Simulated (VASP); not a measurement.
# ZrCd (P4/nmm) in VASP: relaxation of cell and atoms with PBEsol

Aim: the relaxation of cell and atoms of ZrCd with PBEsol.

Everything below comes from runs of VASP 6.6.1. Logs are shortened: lines on timing, memory, paths and dates and some standing lists are left out, and cuts for length are marked.

## Step 1: The cell of the first run

The structure is tetragonal, space group P4/nmm (No. 129). Conventional cell: a = 3.103 Å, b = 3.103 Å, c = 9.073 Å, α = 90.00°, β = 90.00°, γ = 90.00°. Within 4.1 Å of Zr (site symmetry 4mm) lie 8 Zr at 3.10 to 3.17 Å and 4 Cd at 3.19 Å. Within 4.0 Å of Cd (site symmetry 4mm) lie 8 Cd at 3.08 to 3.10 Å and 4 Zr at 3.19 Å.

## Step 2: Relaxation of cell and atoms, PBEsol, target pressure 10 GPa, at which the enthalpy is minimised

Input file INCAR:

```
SYSTEM = ZrCd
PREC = Accurate ; ENCUT = 600
EDIFF = 1E-6 ; ISMEAR = -1
SIGMA = 0.1 ; LREAL = .FALSE.
LASPH = .TRUE. ; NELM = 60
ALGO = Normal ; ISIF = 3
LWAVE = .FALSE. ; LCHARG = .FALSE.
GGA = PS ; IBRION = 2
NSW = 80 ; EDIFFG = -0.05
PSTRESS = 100.0
```

Input file KPOINTS:

```
regular mesh
0
G
  7 7 3
  0 0 0
```

Input file POSCAR:

```
ZrCd
1.0
    3.1028500000      0.0000000000      0.0000000000
    0.0000000000      3.1028500000      0.0000000000
    0.0000000000      0.0000000000      9.0733200000
Zr Cd
2 2
Direct
    0.0000000000      0.5000000000      0.8735400000
    0.5000000000      0.0000000000      0.1264600000
    0.0000000000      0.5000000000      0.3811700000
    0.5000000000      0.0000000000      0.6188300000
```

Potentials or basis: VASP PAW PBE potentials, release 64 (Zr_sv, Cd).

Command:

```bash
$ cat potpaw_PBE.64/Zr_sv/POTCAR potpaw_PBE.64/Cd/POTCAR > POTCAR
$ mpirun -np 1 vasp_std > vasp.out
```

OUTCAR:

```text
SYSTEM = ZrCd
   PREC = Accurate
   ENCUT = 600
   EDIFF = 1E-6
   ISMEAR = -1
   LREAL = .FALSE.
   LASPH = .TRUE.
   NELM = 60
   ISIF = 3
   GGA = PS
   IBRION = 2
   NSW = 80
   EDIFFG = -0.05
   PSTRESS = 100.0

 ion  position               nearest neighbor table
   1  0.000  0.500  0.874-   2 3.17   2 3.17   2 3.17   2 3.17   4 3.19   4 3.19   4 3.19   4 3.19

   2  0.500  0.000  0.126-   1 3.17   1 3.17   1 3.17   1 3.17   3 3.19   3 3.19   3 3.19   3 3.19

   3  0.000  0.500  0.381-   4 3.08   4 3.08   4 3.08   4 3.08   2 3.19   2 3.19   2 3.19   2 3.19

   4  0.500  0.000  0.619-   3 3.08   3 3.08   3 3.08   3 3.08   1 3.19   1 3.19   1 3.19   1 3.19

  LATTYP: Found a simple tetragonal cell.
 ALAT       =     3.1028500000
 C/A-ratio  =     2.9241890520

  Lattice vectors:

 A1 = (   3.1028500000,   0.0000000000,   0.0000000000)
 A2 = (   0.0000000000,   3.1028500000,   0.0000000000)
 A3 = (   0.0000000000,   0.0000000000,   9.0733200000)

Analysis of symmetry for initial positions (statically):
=====================================================================
 Subroutine PRICEL returns:
 Original cell was already a primitive cell.

 Routine SETGRP: Setting up the symmetry group for a
 simple tetragonal supercell.

 Subroutine GETGRP returns: Found 16 space group operations
 (whereof  8 operations were pure point group operations)
 out of a pool of 16 trial point group operations.

The static configuration has the point symmetry D_2d.
 The point group associated with its full space group is D_4h.

Analysis of symmetry for dynamics (positions and initial velocities):
=====================================================================
 Subroutine PRICEL returns:
 Original cell was already a primitive cell.

 Routine SETGRP: Setting up the symmetry group for a
 simple tetragonal supercell.

 Subroutine GETGRP returns: Found 16 space group operations
 (whereof  8 operations were pure point group operations)
 out of a pool of 16 trial point group operations.

The dynamic configuration has the point symmetry D_2d.
 The point group associated with its full space group is D_4h.

 Subroutine INISYM returns: Found 16 space group operations
 (whereof  8 operations are pure point group operations),
 and found     1 'primitive' translations

----------------------------------------------------------------------------------------

                                     Primitive cell

  volume of cell :      87.3550

  direct lattice vectors                    reciprocal lattice vectors
     3.102850000  0.000000000  0.000000000     0.322284351  0.000000000  0.000000000
     0.000000000  3.102850000  0.000000000     0.000000000  0.322284351  0.000000000
     0.000000000  0.000000000  9.073320000     0.000000000  0.000000000  0.110213241

  length of vectors
     3.102850000  3.102850000  9.073320000     0.322284351  0.322284351  0.110213241

  position of ions in fractional coordinates (direct lattice)
     0.000000000  0.500000000  0.873540000
     0.500000000  0.000000000  0.126460000
     0.000000000  0.500000000  0.381170000
     0.500000000  0.000000000  0.618830000

  ion indices of the primitive-cell ions
   primitive index   ion index
                 1           1
                 2           2
                 3           3
                 4           4

----------------------------------------------------------------------------------------

 KPOINTS: regular mesh

Automatic generation of k-mesh.
 Grid dimensions read from file:
 generate k-points for:    7    7    3

 Generating k-lattice:

  Cartesian coordinates                     Fractional coordinates (reciprocal lattice)
     0.046040622  0.000000000  0.000000000     0.142857143  0.000000000  0.000000000
     0.000000000  0.046040622  0.000000000     0.000000000  0.142857143  0.000000000
     0.000000000  0.000000000  0.036737747     0.000000000  0.000000000  0.333333333

  Length of vectors
     0.046040622  0.046040622  0.036737747

  Shift w.r.t. Gamma in fractional coordinates (k-lattice)
     0.000000000  0.000000000  0.000000000

 Subroutine IBZKPT returns following result:
 ===========================================

 Found     20 irreducible k-points:

 Following reciprocal coordinates:
            Coordinates               Weight
  0.000000  0.000000  0.000000      1.000000
  0.142857  0.000000  0.000000      4.000000
  0.285714  0.000000  0.000000      4.000000
  0.428571  0.000000  0.000000      4.000000
  0.142857  0.142857  0.000000      4.000000
  0.285714  0.142857  0.000000      8.000000
[... 12 lines left out ...]
  0.428571  0.285714  0.333333     16.000000
  0.428571  0.428571  0.333333      8.000000
   k-points           NKPTS =     20   k-points in BZ     NKDIM =     20   number of bands    NBANDS=     28
   number of dos      NEDOS =    301   number of ions     NIONS =      4
   total plane-waves  NPLWV =  56448
   dimension x,y,z NGX =    28 NGY =   28 NGZ =   72
   dimension x,y,z NGXF=    56 NGYF=   56 NGZF=  144
   ions per type =               2   2
   NGX,Y,Z   is equivalent  to a cutoff of  15.00, 15.00, 13.19 a.u.
   NGXF,Y,Z  is equivalent  to a cutoff of  30.00, 30.00, 26.38 a.u.
 SYSTEM =  ZrCd
   PREC   = accura    normal or accurate (medium, high low for compatibility)
   ISTART =      0    job   : 0-new  1-cont  2-samecut
   ICHARG =      2    charge: 1-file 2-atom 10-const
   ISPIN  =      1    spin polarized calculation?
   LNONCOLLINEAR =      F non collinear calculations
   LSORBIT =      F    spin-orbit coupling
   LASPH  =      T    aspherical Exc in radial PAW
   ENCUT  =  600.0 eV  44.10 Ry    6.64 a.u.   6.20  6.20 18.12*2*pi/ulx,y,z
   NELM   =     60;   NELMIN=  2; NELMDL= -5     # of ELM steps
   EDIFF  = 0.1E-05   stopping-criterion for ELM
   LREAL  =      F    real-space projection
   EDIFFG = -.5E-01   stopping-criterion for IOM
   NSW    =     80    number of steps for IOM
   IBRION =      2    ionic relax: 0-MD 1-quasi-New 2-CG
   NFREE  =      1    steps in history (QN), initial steepest desc. (CG)
   ISIF   =      3    stress and relaxation
   ISYM   =      2    0-nonsym 1-usesym 2-fastsym
   POTIM  = 0.5000    time-step for ionic-motion
   TEBEG  =    0.0;   TEEND  =   0.0 temperature during run
   PSTRESS=  100.0 pullay stress
   NELECT =      48.0000    total number of electrons
   NUPDOWN=      -1.0000    fix difference up-down
   EMIN   =  10.00;   EMAX   =-10.00  energy-range for DOS
   EFERMI =   0.00;   METHOD = LEGACY
   ISMEAR =    -1;   SIGMA  =   0.10  broadening in eV -4-tet -1-fermi 0-gaus
   EFERMI_NEDOS =   21; number of points for ismear=-14 and -15
   IALGO  =     38    algorithm
   IMIX   =      4    mixing-type and parameters
     AMIX     =   0.40;   BMIX     =  1.00
     AMIX_MAG =   1.60;   BMIX_MAG =  1.00
  volume/ion in A,a.u.               =      21.84       147.38
  Fermi-wavevector in a.u.,A,eV,Ry     =   1.340888  2.533912 24.463028  1.797982
  Thomas-Fermi vector in A             =   2.469166
   LORBIT       =      0    0 simple, 1 ext, 2 COOP (PROOUT), +10 PAW based schemes
   GGA     = PS    functional components
   LHFCALC =     F    Hartree Fock is set to
   AEXX    =    0.0000 exact exchange contribution
   IVDW    =     0    specifies the selected vdW correction
   LEPSILON=     F    determine dielectric tensor
   LRPA    =     F    only Hartree local field effects (RPA)
 conjugate gradient relaxation of ions
 non-spin polarized calculation
  energy-cutoff  :      600.00
  volume of cell :       87.36
 maximum number of plane-waves:      2932
 NGX is ok and might be reduce to    28
   NGX = 13   NGY = 13   NGZ = 37

--------------------------------------- Ionic step        1  -------------------------------------------

 number of electron      48.0000007 magnetization

 Free energy of the ion-electron system (eV)
  ---------------------------------------------------
  ext. energy  EPLUGINS =         0.00000000
  ---------------------------------------------------
  free energy    TOTEN  =       -21.17550920 eV

  energy without entropy =      -21.07250730  energy(sigma->0) =      -21.12400825

------------------------ aborting loop because EDIFF is reached ----------------------------------------

  FORCE on cell =-STRESS in cart. coord.  units (eV):
  Direction    XX          YY          ZZ          XY          YZ          ZX
  --------------------------------------------------------------------------------------
  -------------------------------------------------------------------------------------
  Total       -1.4069577     -1.4069577     -1.7887104      0.0000000      0.0000000      0.0000000
  in kB      -25.8049986    -25.8049986    -32.8067202      0.0000000      0.0000000      0.0000000
  external PRESSURE =    -128.1389058 kB  Pullay stress =     100.0000000 kB

 VOLUME and BASIS-vectors are now :
 -----------------------------------------------------------------------------
  energy-cutoff  :      600.00
  volume of cell :       87.36
      direct lattice vectors                 reciprocal lattice vectors
     3.102850000  0.000000000  0.000000000     0.322284351  0.000000000  0.000000000
     0.000000000  3.102850000  0.000000000     0.000000000  0.322284351  0.000000000
     0.000000000  0.000000000  9.073320000     0.000000000  0.000000000  0.110213241
[... 290 lines left out ...]
  FREE ENERGIE OF THE ION-ELECTRON SYSTEM (eV)
  ---------------------------------------------------
  free  energy   TOTEN  =       -21.0050020641 eV

  energy  without entropy=      -20.9115111022  energy(sigma->0) =      -20.95825658

  enthalpy is  TOTEN    =       -16.1691231655 eV   P V=        4.8358788986

--------------------------------------- Ionic step        9  -------------------------------------------

 number of electron      47.9999999 magnetization

 Free energy of the ion-electron system (eV)
  ---------------------------------------------------
  ext. energy  EPLUGINS =         0.00000000
  ---------------------------------------------------
  free energy    TOTEN  =       -20.99510004 eV

  energy without entropy =      -20.90176208  energy(sigma->0) =      -20.94843106

 E-fermi :   7.1966     XC(G=0): -11.9757

 val. band max:        7.1801340519   @ k =   0.4286   0.0000   0.3333
 cond. band min:       7.1997279465   @ k =   0.1429   0.1429   0.3333
 fundamental gap:      0.0195938946
 Fermi energy:         7.1966180115

 k-point     1 :       0.0000    0.0000    0.0000
  band No.  band energies     occupation
      1     -41.2099      2.00000
      2     -41.0579      2.00000
      3     -19.6540      2.00000
      4     -18.9517      2.00000
      5     -18.8262      2.00000
      6     -18.8262      2.00000
[... 20 lines left out ...]
     27       9.4008      0.00000
[... 610 lines left out ...]
 POSITION                                       TOTAL-FORCE (eV/Angst)
 -----------------------------------------------------------------------------------
     -0.00000      1.48792      7.60932        -0.000000     -0.000000      0.005554
      1.48792      0.00000      1.12166         0.000000      0.000000     -0.005554
     -0.00000      1.48792      3.33457        -0.000000      0.000000      0.049100
      1.48792      0.00000      5.39641         0.000000      0.000000     -0.049100
 -----------------------------------------------------------------------------------
    total drift:                                0.000000      0.000000     -0.000000

  FREE ENERGIE OF THE ION-ELECTRON SYSTEM (eV)
  ---------------------------------------------------
  free  energy   TOTEN  =       -20.9951000362 eV

  energy  without entropy=      -20.9017620826  energy(sigma->0) =      -20.94843106

  enthalpy is  TOTEN    =       -16.1692891776 eV   P V=        4.8258108586

 reached required accuracy - stopping structural energy minimisation
```

Wall time 3.1 min (1 thread of Intel Xeon 6975P-C (Granite Rapids), shared host); peak memory 0.26 GiB.

What came out:

| Property | Result |
| --- | --- |
| Free energy | -20.9951 eV |
| Relaxed volume | 19.33 Å³/atom |
| Relaxed cell | a = 2.976 Å, b = 2.976 Å, c = 8.731 Å, α = 90.00°, β = 90.00°, γ = 90.00° |
| Space group after relaxing (to 0.05 Å) | P4/nmm (No. 129) |
| Energy change on relaxing (the enthalpy is what falls) | +45.1 meV/atom |
| Ionic steps | 9 |
| Pressure after relaxing | 9.8 GPa |
| Largest force after relaxing | 0.049 eV/Å |
| Band gap on the k mesh | zero (band 24 reaches 7.43 eV, above the bottom of band 25 at 7.09 eV) |

Forces on the atoms (eV/Å):
```
Zr   0.000  0.000  0.006
Zr   0.000  0.000 -0.006
Cd   0.000  0.000  0.049
Cd   0.000  0.000 -0.049
```

Stress tensor (GPa, compression positive):
```
9.91 0.00 0.00
0.00 9.91 0.00
0.00 0.00 9.68
```

Step by step:
| step | energy change (eV) | largest force (eV/Å) | pressure (GPa) | volume (Å³) |
| --- | --- | --- | --- | --- |
| 1 | 0.0000 | 0.0743 | -2.81 | 87.36 |
| 2 | 1.5486 | 0.6881 | 35.08 | 67.08 |
| 3 | 0.1636 | 0.2665 | 9.44 | 77.70 |
| 4 | 0.1796 | 0.2767 | 9.91 | 77.44 |
| 5 | 0.1916 | 0.2841 | 10.23 | 77.25 |
| 6 | 0.1946 | 0.0934 | 10.29 | 77.11 |
| 7 | 0.1983 | 0.0778 | 10.34 | 77.04 |
| 8 | 0.1705 | 0.0329 | 9.56 | 77.48 |
| 9 | 0.1804 | 0.0491 | 9.83 | 77.32 |

Final structure:
```yaml
crystal:
  lattice:
    - [2.97584, 0.00000, 0.00000]
    - [0.00000, 2.97584, 0.00000]
    - [0.00000, 0.00000, 8.73098]
  atoms:
    - { symbol: Zr, position: [0.00000, 0.50000, 0.87153] }
    - { symbol: Zr, position: [0.50000, 0.00000, 0.12847] }
    - { symbol: Cd, position: [0.00000, 0.50000, 0.38192] }
    - { symbol: Cd, position: [0.50000, 0.00000, 0.61808] }
```

Caveat: the cell is relaxed towards a set pressure, so the enthalpy falls and the energy may rise; the PAW data sets were made with another functional, which shifts forces and pressure a little; the relaxation stopped at a loose force limit of 0.05 eV/Å, so its end isn't a converged minimum.
